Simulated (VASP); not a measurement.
**V2CuO6: structure and properties in VASP**

What structure and properties does r2SCAN give V2CuO6, and how near are they to the measured ones? The steps: first try, full relaxation (r2SCAN), second relaxation, single point with fields (r2SCAN), bands along the symmetry lines (r2SCAN), density of states (r2SCAN) and electric field gradients (r2SCAN). The start is a computed cell from the Materials Project.

Main program and level: VASP 6.6.1; r2SCAN, spin-polarised from a ferromagnetic start; plane waves and PAW (V_sv, Cu, O).

Experimental background.

“NMR and Neutron Scattering Studies of Quasi One-Dimensional Magnet CuV2O6” (2000, arxiv:cond-mat/0004213) quotes from earlier work for CuV2O6, triclinic (bulk crystal): lattice constant b (b, C-centred triclinic cell) 3.543 Å [literature value; non-primitive cell setting, temperature not stated]; lattice constant c (c, C-centred triclinic cell) 6.478 Å [literature value; non-primitive cell setting, temperature not stated].

## 1. Starting point

The cell holds 9 atoms: 2 V, 1 Cu and 6 O. Its edges and angles: a = 3.654 Å, b = 4.968 Å, c = 6.796 Å, α = 76.7°, β = 85.4°, γ = 74.0°.

Structure file:

```xyz
9
Lattice="3.6544 0.0000 0.0000 1.3693 4.7753 0.0000 0.5481 1.4657 6.6129" Properties=species:S:1:pos:R:3 pbc="T T T"
V     1.8654    3.6693    4.4701
V     3.7064    2.5717    2.1428
Cu    0.0000    0.0000    0.0000
O     1.8599    5.3001    4.9546
O     3.7118    0.9408    1.6583
O     1.8674    2.6833    5.8461
O     3.7044    3.5577    0.7668
O     1.8743    2.7204    2.6839
O     3.6975    3.5206    3.9290
```

## 2. First try

This run is made with a changed input; what comes of it follows.

INCAR reads:

```
SYSTEM = V2CuO6
PREC = Accurate
ENCUT = 520
EDIFF = 1E-06
NELM = 84
ISMEAR = 0
SIGMA = 0.05
LREAL = .FALSE.
ALGO = Normal
METAGGA = R2SCAN
LASPH = .TRUE.
NBANDS = 53
ISPIN = 2
MAGMOM = 2 2 0.6 0 0 0 0 0 0
LMAXMIX = 4
LORBIT = 11
LWAVE = .FALSE.
LCHARG = .FALSE.
KPAR = 8
IBRION = 1
NSW = 30
ISIF = 3
EDIFFG = -0.01
POTIM = 3
```

POSCAR reads:

```
V2CuO6
1.0
    3.6543917210      0.0000000000      0.0000000000
    1.3693141880      4.7753053801      0.0000000000
    0.5480755728      1.4656840065      6.6129012833
V Cu O
2 1 6
Direct
    0.1989040000      0.5609090000      0.6759640000
    0.8010960000      0.4390910000      0.3240360000
    0.0000000000      0.0000000000      0.0000000000
    0.0668750000      0.8799460000      0.7492270000
    0.9331250000      0.1200540000      0.2507730000
    0.2695330000      0.2905740000      0.8840410000
    0.7304670000      0.7094260000      0.1159590000
    0.2852290000      0.4451080000      0.4058540000
    0.7147710000      0.5548920000      0.5941460000
```

KPOINTS reads:

```
Automatic mesh
0
Gamma
6 5 4
0 0 0
```

The projector-augmented-wave data sets are V_sv, Cu and O (PBE family, release 64).

On the command line:

```bash
> mpirun -np 8 vasp_std
```

The program printed:

```text
[banner, memory and clock lines left out]
running    8 mpi-ranks, on    1 nodes
[...]
|                                                                             |
|           W    W    AA    RRRRR   N    N  II  N    N   GGGG   !!!           |
|           W    W   A  A   R    R  NN   N  II  NN   N  G    G  !!!           |
|           W    W  A    A  R    R  N N  N  II  N N  N  G       !!!           |
|           W WW W  AAAAAA  RRRRR   N  N N  II  N  N N  G  GGG   !            |
|           WW  WW  A    A  R   R   N   NN  II  N   NN  G    G                |
|           W    W  A    A  R    R  N    N  II  N    N   GGGG   !!!           |
|                                                                             |
|     For optimal performance we recommend to set                             |
|       NCORE = 2 up to number-of-cores-per-socket                            |
|     NCORE specifies how many cores store one orbital (NPAR=cpu/NCORE).      |
|     This setting can greatly improve the performance of VASP for DFT.       |
|     The default, NCORE=1 might be grossly inefficient on modern             |
|     multi-core architectures or massively parallel machines. Do your        |
|     Unfortunately you need to use the default for GW and RPA                |
|     calculations (for HF NCORE is supported but not extensively tested      |
|     yet).                                                                   |
|                                                                             |

|                                                                             |
|               ----> ADVICE to this user running VASP <----                  |
|                                                                             |
|     You enforced a specific xc type in the INCAR file but a different       |
|     [... a line on the potential file left out ...]
|     I HOPE YOU KNOW WHAT YOU ARE DOING!                                     |
|                                                                             |

 LDA part: xc-table for (None), standard interpolation
 POSCAR, INCAR and KPOINTS ok, starting setup
[...]
entering main loop
       N       E                     dE             d eps       ncg     rms          rms(c)
DAV:   1     0.977530055585E+03    0.97753E+03   -0.38823E+04 13872   0.160E+03
DAV:   2    -0.617835737090E+01   -0.98371E+03   -0.90061E+03 14339   0.481E+02
DAV:   3    -0.133567107953E+03   -0.12739E+03   -0.12207E+03 15219   0.184E+02
DAV:   4    -0.139169558124E+03   -0.56025E+01   -0.55598E+01 16394   0.424E+01
[...]
DAV:  18    -0.938562319023E+02    0.46166E-06   -0.22548E-05 17982   0.452E-02    0.174E-02
DAV:  19    -0.938562305706E+02    0.13317E-05   -0.25030E-06 10381   0.184E-02    0.363E-03
DAV:  20    -0.938562301956E+02    0.37501E-06   -0.94971E-07  7502   0.641E-03
   1 F= -.93856230E+02 E0= -.93856230E+02  d E =-.938562E+02  mag=     1.0000
 BRION: g(F)=  0.166E+01 g(S)=  0.325E+01
[...]
N       E                     dE             d eps       ncg     rms          rms(c)
DAV:   1    -0.112273655830E+03   -0.18417E+02   -0.55286E+03 17287   0.789E+02    0.252E+02
DAV:   2     0.280538949991E+01    0.11508E+03   -0.17197E+03 14811   0.476E+02    0.946E+01
DAV:   3     0.569676655496E+02    0.54162E+02   -0.65871E+02 17839   0.202E+02    0.524E+01
 hard stop encountered!  aborting job ...
|                                                                             |
|           W    W    AA    RRRRR   N    N  II  N    N   GGGG   !!!           |
|           W    W   A  A   R    R  NN   N  II  NN   N  G    G  !!!           |
|           W    W  A    A  R    R  N N  N  II  N N  N  G       !!!           |
|           W WW W  AAAAAA  RRRRR   N  N N  II  N  N N  G  GGG   !            |
|           WW  WW  A    A  R   R   N   NN  II  N   NN  G    G                |
|           W    W  A    A  R    R  N    N  II  N    N   GGGG   !!!           |
|                                                                             |
|     The electronic self-consistency was not achieved in the given           |
|     number of steps (NELM). The forces and other quantities evaluated       |
|     might not be reliable so examine the results carefully. If you find     |
|     spurious results, we suggest increasing NELM, if you were close to      |
|     convergence or switching to a different ALGO or adjusting the           |
|     density mixing parameters otherwise.                                    |
|                                                                             |

 soft stop encountered!  aborting job ...
   2 F= 0.56967666E+02 E0= 0.56968953E+02  d E =-.257553E-02  mag=     0.3599
 deleting file STOPCAR
```

The job ended after 4.5 min (8 MPI ranks of Intel Xeon 6975P-C (Granite Rapids), shared host; peak memory 5.5 GiB).

Lines that name or quote the potential files are left out of all logs, and their timing lines are given in words.

The run was stopped at its time limit, by a STOPCAR file.

By then 1 ionic step had been finished.

The fault in the input: ionic step far too long (POTIM = 3.0 and IBRION = 1). Lower POTIM, or use IBRION = 2.

(Part 1 of 5 ends here.)

[Lines on the potential files, build, host, timing and source positions are cut from VASP's logs without a mark.]

[Logs are printed without paths, hosts, clocks, repeated set-up lines and the standing remarks that a program may print on its own settings, such as how far it seeks lower states.]

[Hosts, paths, dates, database ids (printed as entryN), source tags and the programs' standing remarks are cut or masked in the printed files.]

[A measured line is paired with the nearest computed mode of its activity, which favours agreement.]

[In band tables of VASP the shares of atoms and orbitals are scaled to a sum of 1 inside the atoms' spheres.]
